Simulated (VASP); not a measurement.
# BeNi (Pm-3m) in VASP: further runs

The runs below take BeNi through single point, with PBEsol.

Program: VASP 6.6.1. These are calculated values, not measurements. Logs are shortened: lines on timing, memory, paths and dates and some standing lists are left out, and cuts for length are marked.

**1. The cell of the first run**

Symmetry: Pm-3m, No. 221, cubic system. The conventional cell has a = 2.596 Å, b = 2.596 Å, c = 2.596 Å, α = 90.00°, β = 90.00°, γ = 90.00°. Be (site symmetry m-3m) has 8 Ni at 2.25 Å and 6 Be at 2.60 Å within 3.0 Å. Ni (site symmetry m-3m) has 8 Be at 2.25 Å and 6 Ni at 2.60 Å within 3.0 Å.

**2. Single point, PBEsol, collinear spin, ferromagnetic start**

INCAR

```
PREC = Accurate
ENCUT = 520
EDIFF = 1E-6
ISMEAR = -1
SIGMA = 0.1
LREAL = F
LASPH = T
NELM = 150
ALGO = Normal
ISIF = 2
LWAVE = F
LCHARG = T
ISPIN = 2
MAGMOM = 0 1
LORBIT = 11
LMAXMIX = 4
GGA = PS
LELF = T
LVHAR = T
NBANDS = 17
```

KPOINTS

```
regular mesh
0
Gamma
  11 11 11
```

POSCAR

```
BeNi
1.0
    2.5955947475      0.0000000000      0.0000000000
    0.0000000000      2.5955947475      0.0000000000
    0.0000000000      0.0000000000      2.5955947475
Be Ni
1 1
Direct
    0.0000000000      0.0000000000      0.0000000000
    0.5000000000      0.5000000000      0.5000000000
```

Potentials or basis: VASP PAW PBE potentials, release 64 (Be, Ni).

Run with:

```sh
cat potpaw_PBE.64/Be/POTCAR potpaw_PBE.64/Ni/POTCAR > POTCAR
mpirun -np 1 vasp_std > vasp.out
```

OUTCAR:

```text
PREC = Accurate
   ENCUT = 520
   EDIFF = 1E-6
   ISMEAR = -1
   LREAL = F
   LASPH = T
   NELM = 150
   ISIF = 2
   ISPIN = 2
   LORBIT = 11
   GGA = PS

 ion  position               nearest neighbor table
   1  0.000  0.000  0.000-   2 2.25   2 2.25   2 2.25   2 2.25   2 2.25   2 2.25   2 2.25   2 2.25

   2  0.500  0.500  0.500-   1 2.25   1 2.25   1 2.25   1 2.25   1 2.25   1 2.25   1 2.25   1 2.25

  LATTYP: Found a simple cubic cell.
 ALAT       =     2.5955947475

  Lattice vectors:

 A1 = (   2.5955947475,   0.0000000000,   0.0000000000)
 A2 = (   0.0000000000,   2.5955947475,   0.0000000000)
 A3 = (   0.0000000000,   0.0000000000,   2.5955947475)

Analysis of symmetry for initial positions (statically):
=====================================================================
 Subroutine PRICEL returns:
 Original cell was already a primitive cell.

 Routine SETGRP: Setting up the symmetry group for a
 simple cubic supercell.

 Subroutine GETGRP returns: Found 48 space group operations
 (whereof 48 operations were pure point group operations)
 out of a pool of 48 trial point group operations.

The static configuration has the point symmetry O_h .

Analysis of symmetry for dynamics (positions and initial velocities):
=====================================================================
 Subroutine PRICEL returns:
 Original cell was already a primitive cell.

 Routine SETGRP: Setting up the symmetry group for a
 simple cubic supercell.

 Subroutine GETGRP returns: Found 48 space group operations
 (whereof 48 operations were pure point group operations)
 out of a pool of 48 trial point group operations.

The dynamic configuration has the point symmetry O_h .

Analysis of structural, dynamic, and magnetic symmetry:
=====================================================================
 Subroutine PRICEL returns:
 Original cell was already a primitive cell.

 Routine SETGRP: Setting up the symmetry group for a
 simple cubic supercell.

 Subroutine GETGRP returns: Found 48 space group operations
 (whereof 48 operations were pure point group operations)
 out of a pool of 48 trial point group operations.

The overall configuration has the point symmetry O_h .

 Subroutine INISYM returns: Found 48 space group operations
 (whereof 48 operations are pure point group operations),
 and found     1 'primitive' translations

----------------------------------------------------------------------------------------

                                     Primitive cell

  volume of cell :      17.4868

  direct lattice vectors                    reciprocal lattice vectors
     2.595594747  0.000000000  0.000000000     0.385268155  0.000000000  0.000000000
     0.000000000  2.595594747  0.000000000     0.000000000  0.385268155  0.000000000
     0.000000000  0.000000000  2.595594747     0.000000000  0.000000000  0.385268155

  length of vectors
     2.595594747  2.595594747  2.595594747     0.385268155  0.385268155  0.385268155

  position of ions in fractional coordinates (direct lattice)
     0.000000000  0.000000000  0.000000000
     0.500000000  0.500000000  0.500000000

  ion indices of the primitive-cell ions
   primitive index   ion index
                 1           1
                 2           2

----------------------------------------------------------------------------------------

 KPOINTS: regular mesh

Automatic generation of k-mesh.
 Grid dimensions read from file:
 generate k-points for:   11   11   11

 Generating k-lattice:

  Cartesian coordinates                     Fractional coordinates (reciprocal lattice)
     0.035024378  0.000000000  0.000000000     0.090909091  0.000000000  0.000000000
     0.000000000  0.035024378  0.000000000     0.000000000  0.090909091  0.000000000
     0.000000000  0.000000000  0.035024378     0.000000000  0.000000000  0.090909091

  Length of vectors
     0.035024378  0.035024378  0.035024378

  Shift w.r.t. Gamma in fractional coordinates (k-lattice)
     0.000000000  0.000000000  0.000000000

 Subroutine IBZKPT returns following result:
 ===========================================

 Found     56 irreducible k-points:

 Following reciprocal coordinates:
            Coordinates               Weight
  0.000000  0.000000  0.000000      1.000000
  0.090909  0.000000  0.000000      6.000000
  0.181818  0.000000  0.000000      6.000000
  0.272727  0.000000  0.000000      6.000000
  0.363636  0.000000  0.000000      6.000000
  0.454545  0.000000  0.000000      6.000000
[... 16 lines left out ...]
  0.181818  0.090909  0.090909     24.000000
  0.272727  0.090909  0.090909     24.000000
 [... further k-points ...]
   k-points           NKPTS =     56   k-points in BZ     NKDIM =     56   number of bands    NBANDS=     17
   number of dos      NEDOS =    301   number of ions     NIONS =      2
   total plane-waves  NPLWV =   8000
   dimension x,y,z NGX =    20 NGY =   20 NGZ =   20
   dimension x,y,z NGXF=    40 NGYF=   40 NGZF=   40
   ions per type =               1   1
   NGX,Y,Z   is equivalent  to a cutoff of  12.81, 12.81, 12.81 a.u.
   NGXF,Y,Z  is equivalent  to a cutoff of  25.62, 25.62, 25.62 a.u.
 SYSTEM =  unknown system
   PREC   = accura    normal or accurate (medium, high low for compatibility)
   ISTART =      0    job   : 0-new  1-cont  2-samecut
   ICHARG =      2    charge: 1-file 2-atom 10-const
   ISPIN  =      2    spin polarized calculation?
   LNONCOLLINEAR =      F non collinear calculations
   LSORBIT =      F    spin-orbit coupling
   LASPH  =      T    aspherical Exc in radial PAW
   ENCUT  =  520.0 eV  38.22 Ry    6.18 a.u.   4.83  4.83  4.83*2*pi/ulx,y,z
   NELM   =    150;   NELMIN=  2; NELMDL= -5     # of ELM steps
   EDIFF  = 0.1E-05   stopping-criterion for ELM
   LREAL  =      F    real-space projection
   EDIFFG = 0.1E-04   stopping-criterion for IOM
   NSW    =      0    number of steps for IOM
   IBRION =     -1    ionic relax: 0-MD 1-quasi-New 2-CG
   NFREE  =      0    steps in history (QN), initial steepest desc. (CG)
   ISIF   =      2    stress and relaxation
   ISYM   =      2    0-nonsym 1-usesym 2-fastsym
   POTIM  = 0.5000    time-step for ionic-motion
   TEBEG  =    0.0;   TEEND  =   0.0 temperature during run
   PSTRESS=    0.0 pullay stress
   NELECT =      12.0000    total number of electrons
   NUPDOWN=      -1.0000    fix difference up-down
   EMIN   =  10.00;   EMAX   =-10.00  energy-range for DOS
   EFERMI =   0.00;   METHOD = LEGACY
   ISMEAR =    -1;   SIGMA  =   0.10  broadening in eV -4-tet -1-fermi 0-gaus
   EFERMI_NEDOS =   21; number of points for ismear=-14 and -15
   IALGO  =     38    algorithm
   IMIX   =      4    mixing-type and parameters
     AMIX     =   0.40;   BMIX     =  1.00
     AMIX_MAG =   1.60;   BMIX_MAG =  1.00
  volume/ion in A,a.u.               =       8.74        59.00
  Fermi-wavevector in a.u.,A,eV,Ry     =   1.443993  2.728751 28.369714  2.085115
  Thomas-Fermi vector in A             =   2.562338
   LORBIT       =     11    0 simple, 1 ext, 2 COOP (PROOUT), +10 PAW based schemes
   GGA     = PS    functional components
   LHFCALC =     F    Hartree Fock is set to
   AEXX    =    0.0000 exact exchange contribution
   IVDW    =     0    specifies the selected vdW correction
   LEPSILON=     F    determine dielectric tensor
   LRPA    =     F    only Hartree local field effects (RPA)
 spin polarized calculation
  energy-cutoff  :      520.00
  volume of cell :       17.49
 maximum number of plane-waves:       480
 NGX is ok and might be reduce to    20
   NGX =  9   NGY =  9   NGZ =  9

 number of electron      12.0000015 magnetization      -0.0040560

 number of electron      12.0000015 magnetization       0.0003984

 Free energy of the ion-electron system (eV)
  ---------------------------------------------------
  ext. energy  EPLUGINS =         0.00000000
  ---------------------------------------------------
  free energy    TOTEN  =       -11.12820183 eV

  energy without entropy =      -11.09761057  energy(sigma->0) =      -11.11290620

 E-fermi :   9.0219     XC(G=0): -12.5860

 val. band max:        8.9547153045   @ k =   0.3636   0.3636   0.3636
 cond. band min:       9.0321899634   @ k =   0.4545   0.3636   0.0909
 fundamental gap:      0.0774746588
 Fermi energy:         9.0219085227

 spin component 1

 k-point     1 :       0.0000    0.0000    0.0000
  band No.  band energies     occupation
      1      -1.3680      1.00000
      2       5.4200      1.00000
      3       5.4200      1.00000
      4       7.7110      1.00000
      5       7.7110      1.00000
      6       7.7110      1.00000
[... 9 lines left out ...]
     16      40.0021      0.00000
     17      40.0021      0.00000

 k-point     2 :       0.0909    0.0000    0.0000
  band No.  band energies     occupation
      1      -1.2006      1.00000
      2       5.4371      1.00000
      3       5.4524      1.00000
      4       7.6138      1.00000
      5       7.6138      1.00000
      6       7.7177      1.00000
[... 9 lines left out ...]
     16      37.9384      0.00000
     17      39.4635      0.00000

 k-point     3 :       0.1818    0.0000    0.0000
  band No.  band energies     occupation
      1      -0.7091      1.00000
      2       5.4546      1.00000
      3       5.5404      1.00000
      4       7.3695      1.00000
      5       7.3695      1.00000
      6       7.7357      1.00000
[... 392 lines left out ...]
 k-point    23 :       0.1818    0.0909    0.0909
  band No.  band energies     occupation
      1      -0.3778      1.00000
      2       5.5356      1.00000
      3       5.5930      1.00000
      4       7.2549      1.00000
      5       7.2901      1.00000
      6       7.5722      1.00000
[... 9 lines left out ...]
     16      37.9895      0.00000
     17      39.1457      0.00000

 k-point    24 :       0.2727    0.0909    0.0909
  band No.  band energies     occupation
      1       0.3995      1.00000
      2       5.4428      1.00000
      3       5.7214      1.00000
      4       6.9728      1.00000
      5       7.0372      1.00000
      6       7.6079      1.00000
[... 9 lines left out ...]
     16      35.7027      0.00000
     17      39.3119      0.00000

 [... further k-points ...]

 spin component 2

 k-point     1 :       0.0000    0.0000    0.0000
  band No.  band energies     occupation
      1      -1.3681      1.00000
      2       5.4205      1.00000
      3       5.4205      1.00000
      4       7.7114      1.00000
      5       7.7114      1.00000
      6       7.7114      1.00000
[... 9 lines left out ...]
     16      40.0020      0.00000
     17      40.0020      0.00000

 k-point     2 :       0.0909    0.0000    0.0000
  band No.  band energies     occupation
      1      -1.2008      1.00000
      2       5.4376      1.00000
      3       5.4529      1.00000
      4       7.6141      1.00000
      5       7.6141      1.00000
      6       7.7181      1.00000
[... 9 lines left out ...]
     16      37.9383      0.00000
     17      39.4634      0.00000

 k-point     3 :       0.1818    0.0000    0.0000
  band No.  band energies     occupation
      1      -0.7093      1.00000
      2       5.4550      1.00000
      3       5.5409      1.00000
      4       7.3698      1.00000
      5       7.3698      1.00000
      6       7.7361      1.00000
[... 392 lines left out ...]
 k-point    23 :       0.1818    0.0909    0.0909
  band No.  band energies     occupation
      1      -0.3780      1.00000
      2       5.5361      1.00000
      3       5.5935      1.00000
      4       7.2553      1.00000
      5       7.2904      1.00000
      6       7.5726      1.00000
[... 9 lines left out ...]
     16      37.9894      0.00000
     17      39.1456      0.00000

 k-point    24 :       0.2727    0.0909    0.0909
  band No.  band energies     occupation
      1       0.3993      1.00000
      2       5.4431      1.00000
      3       5.7219      1.00000
      4       6.9731      1.00000
      5       7.0376      1.00000
      6       7.6083      1.00000
[... 9 lines left out ...]
     16      35.7026      0.00000
     17      39.3118      0.00000

 [... further k-points ...]

------------------------ aborting loop because EDIFF is reached ----------------------------------------

  FORCE on cell =-STRESS in cart. coord.  units (eV):
  Direction    XX          YY          ZZ          XY          YZ          ZX
  --------------------------------------------------------------------------------------
  -------------------------------------------------------------------------------------
  Total       -0.2464903     -0.2464903     -0.2464903     -0.0000000      0.0000000      0.0000000
  in kB      -22.5839412    -22.5839412    -22.5839412     -0.0000000      0.0000000      0.0000000
  external PRESSURE =     -22.5839412 kB  Pullay stress =       0.0000000 kB

 VOLUME and BASIS-vectors are now :
 -----------------------------------------------------------------------------
  energy-cutoff  :      520.00
  volume of cell :       17.49
      direct lattice vectors                 reciprocal lattice vectors
     2.595594747  0.000000000  0.000000000     0.385268155  0.000000000  0.000000000
     0.000000000  2.595594747  0.000000000     0.000000000  0.385268155  0.000000000
     0.000000000  0.000000000  2.595594747     0.000000000  0.000000000  0.385268155

 POSITION                                       TOTAL-FORCE (eV/Angst)
 -----------------------------------------------------------------------------------
      0.00000      0.00000      0.00000         0.000000      0.000000      0.000000
      1.29780      1.29780      1.29780         0.000000      0.000000      0.000000
 -----------------------------------------------------------------------------------
    total drift:                               -0.000000      0.000000     -0.000000

  FREE ENERGIE OF THE ION-ELECTRON SYSTEM (eV)
  ---------------------------------------------------
  free  energy   TOTEN  =       -11.1282018336 eV

  energy  without entropy=      -11.0976105651  energy(sigma->0) =      -11.11290620

 total charge

# of ion       s       p       d       tot
------------------------------------------
    1        0.440   0.702   0.000   1.142
    2        0.518   0.615   8.424   9.557
--------------------------------------------------
tot          0.957   1.318   8.424  10.699

 magnetization (x)

# of ion       s       p       d       tot
------------------------------------------
    1       -0.000  -0.000   0.000  -0.000
    2        0.000  -0.000   0.000   0.000
--------------------------------------------------
tot         -0.000  -0.000   0.000   0.000
```

Run time: 27 s. Hardware: 1 thread of Intel Xeon Platinum 8488C (Sapphire Rapids), shared host; peak memory 0.15 GiB.

What came out:

| Quantity | Value |
| --- | --- |
| Free energy | -11.1282 eV |
| Pressure | -2.3 GPa |
| Band gap on the k mesh | zero (filled and empty bands overlap) |
| Net moment | 0.00 μB per cell |
| Valence electrons inside the program's atomic spheres | Be 1.14; Ni 9.56 |

Levels at points of the mesh, in eV from the Fermi level:
Spin up:
```
           k point  band 2  band 3  band 4  band 5  band 6  band 7  band 8  band 9  band 10  band 11
(0.00, 0.00, 0.00)   -3.60   -3.60   -1.31   -1.31   -1.31    6.97    6.97    6.97    14.28    14.28
```
Spin down:
```
           k point  band 2  band 3  band 4  band 5  band 6  band 7  band 8  band 9  band 10  band 11
(0.00, 0.00, 0.00)   -3.60   -3.60   -1.31   -1.31   -1.31    6.97    6.97    6.97    14.28    14.28
```

Caveat: the PAW data sets were made with another functional, which shifts forces and pressure a little.

**3. Single point, PBEsol, collinear spin, ferromagnetic start**

This run uses another cell than the first one, of 9.00 Å³/atom.

INCAR

```
SYSTEM = BeNi
ALGO = Normal
EDIFF = 1E-6
ENCUT = 520
GGA = PS
ISIF = 2
ISMEAR = -1
ISPIN = 2
LASPH = .True.
LCHARG = .False.
LMAXMIX = 4
LORBIT = 11
LREAL = .False.
LWAVE = .False.
MAGMOM = 0 1
NBANDS = 17
NELM = 150
PREC = Accurate
SIGMA = 0.1
```

KPOINTS

```
k-points
0
Gamma
  11 11 11
  0 0 0
```

POSCAR

```
BeNi
1.0
    2.6210433777      0.0000000000      0.0000000000
    0.0000000000      2.6210433777      0.0000000000
    0.0000000000      0.0000000000      2.6210433777
Be Ni
1 1
Direct
    0.0000000000      0.0000000000      0.0000000000
    0.5000000000      0.5000000000      0.5000000000
```

Potentials or basis: VASP PAW PBE potentials, release 64 (Be, Ni).

Run with:

```sh
cat potpaw_PBE.64/Be/POTCAR potpaw_PBE.64/Ni/POTCAR > POTCAR
mpirun -np 1 vasp_std > vasp.out
```

Run time: 27 s. Hardware: 1 thread of Intel Xeon Platinum 8488C (Sapphire Rapids), shared host; peak memory 0.15 GiB.

It converged, with:

```
Free energy                                           : -11.1121 eV
Pressure                                              : -7.3 GPa
Band gap on the k mesh                                : zero (filled and empty bands overlap)
Net moment                                            : 0.00 μB per cell
Valence electrons inside the program's atomic spheres : Be 1.11; Ni 9.50
```

Levels at points of the mesh, in eV from the Fermi level:
Spin up:
| k point | band 4 | band 5 | band 6 | band 7 | band 8 | band 9 |
| --- | --- | --- | --- | --- | --- | --- |
| (0.00, 0.00, 0.00) | -1.26 | -1.26 | -1.26 | 6.87 | 6.87 | 6.87 |
Spin down:
| k point | band 4 | band 5 | band 6 | band 7 | band 8 | band 9 |
| --- | --- | --- | --- | --- | --- | --- |
| (0.00, 0.00, 0.00) | -1.26 | -1.26 | -1.26 | 6.87 | 6.87 | 6.87 |

Caveat: the cell stands under tension; the PAW data sets were made with another functional, which shifts forces and pressure a little.

**4. Single point, PBEsol, collinear spin, ferromagnetic start**

This run uses another cell than the first one, of 9.26 Å³/atom.

INCAR

```
SYSTEM = BeNi
PREC = Accurate
ENCUT = 520
EDIFF = 1E-6
ISMEAR = -1
SIGMA = 0.1
LREAL = .FALSE.
LASPH = .TRUE.
NELM = 150
ALGO = Normal
ISIF = 2
LWAVE = .FALSE.
LCHARG = .FALSE.
ISPIN = 2
MAGMOM = 0 1
LORBIT = 11
LMAXMIX = 4
GGA = PS
NBANDS = 17
```

KPOINTS

```
Automatic mesh
0
G
  11 11 11
  0 0 0
```

POSCAR

```
BeNi
1.0
    2.6460071980      0.0000000000      0.0000000000
    0.0000000000      2.6460071980      0.0000000000
    0.0000000000      0.0000000000      2.6460071980
Be Ni
1 1
Direct
    0.0000000000      0.0000000000      0.0000000000
    0.5000000000      0.5000000000      0.5000000000
```

Run with:

```sh
cat potpaw_PBE.64/Be/POTCAR potpaw_PBE.64/Ni/POTCAR > POTCAR
mpirun -np 1 vasp_std > vasp.out
```

Wall time 27 s (1 thread of Intel Xeon Platinum 8488C (Sapphire Rapids), shared host); peak memory 0.15 GiB.

It converged, with:

- Free energy: -11.0807 eV
- Pressure: -11.7 GPa
- Band gap on the k mesh: zero (filled and empty bands overlap)
- Net moment: 0.00 μB per cell
- Valence electrons inside the program's atomic spheres: Be 1.07; Ni 9.45

Levels at points of the mesh, in eV from the Fermi level:
Spin up:
| k point | band 2 | band 3 | band 4 | band 5 | band 6 | band 7 | band 8 | band 9 | band 10 | band 11 |
| --- | --- | --- | --- | --- | --- | --- | --- | --- | --- | --- |
| (0.00, 0.00, 0.00) | -3.32 | -3.32 | -1.22 | -1.22 | -1.22 | 6.77 | 6.77 | 6.77 | 13.84 | 13.84 |
Spin down:
```csv
k point,band 3,band 4,band 5,band 6,band 7,band 8,band 9,band 10
"(0.00, 0.00, 0.00)",-3.32,-1.22,-1.22,-1.22,6.77,6.77,6.77,13.84
```

Caveat: the cell stands under tension; the PAW data sets were made with another functional, which shifts forces and pressure a little.

**5. The runs side by side**

```tsv
cell	gap on the mesh (eV)	pressure (GPa)	moment (μB)
a = 2.596 Å, 2 atoms	none	-2.3	0.00
a = 2.621 Å, 2 atoms	none	-7.3	0.00
a = 2.646 Å, 2 atoms	none	-11.7	0.00
```

Alike in all rows: task single point; level PBEsol; potentials or basis VASP PAW PBE potentials, release 64 (Be, Ni); spin collinear, ferromagnetic start; k mesh 11 × 11 × 11; cutoff (eV) 520; smearing fermi-dirac 0.1 eV.

Caveats: the PAW data sets were made with another functional, which shifts forces and pressure a little; the cell stands under tension (at least some runs).

Total energies depend on the potentials used, so only differences within one code and one set of settings carry meaning.
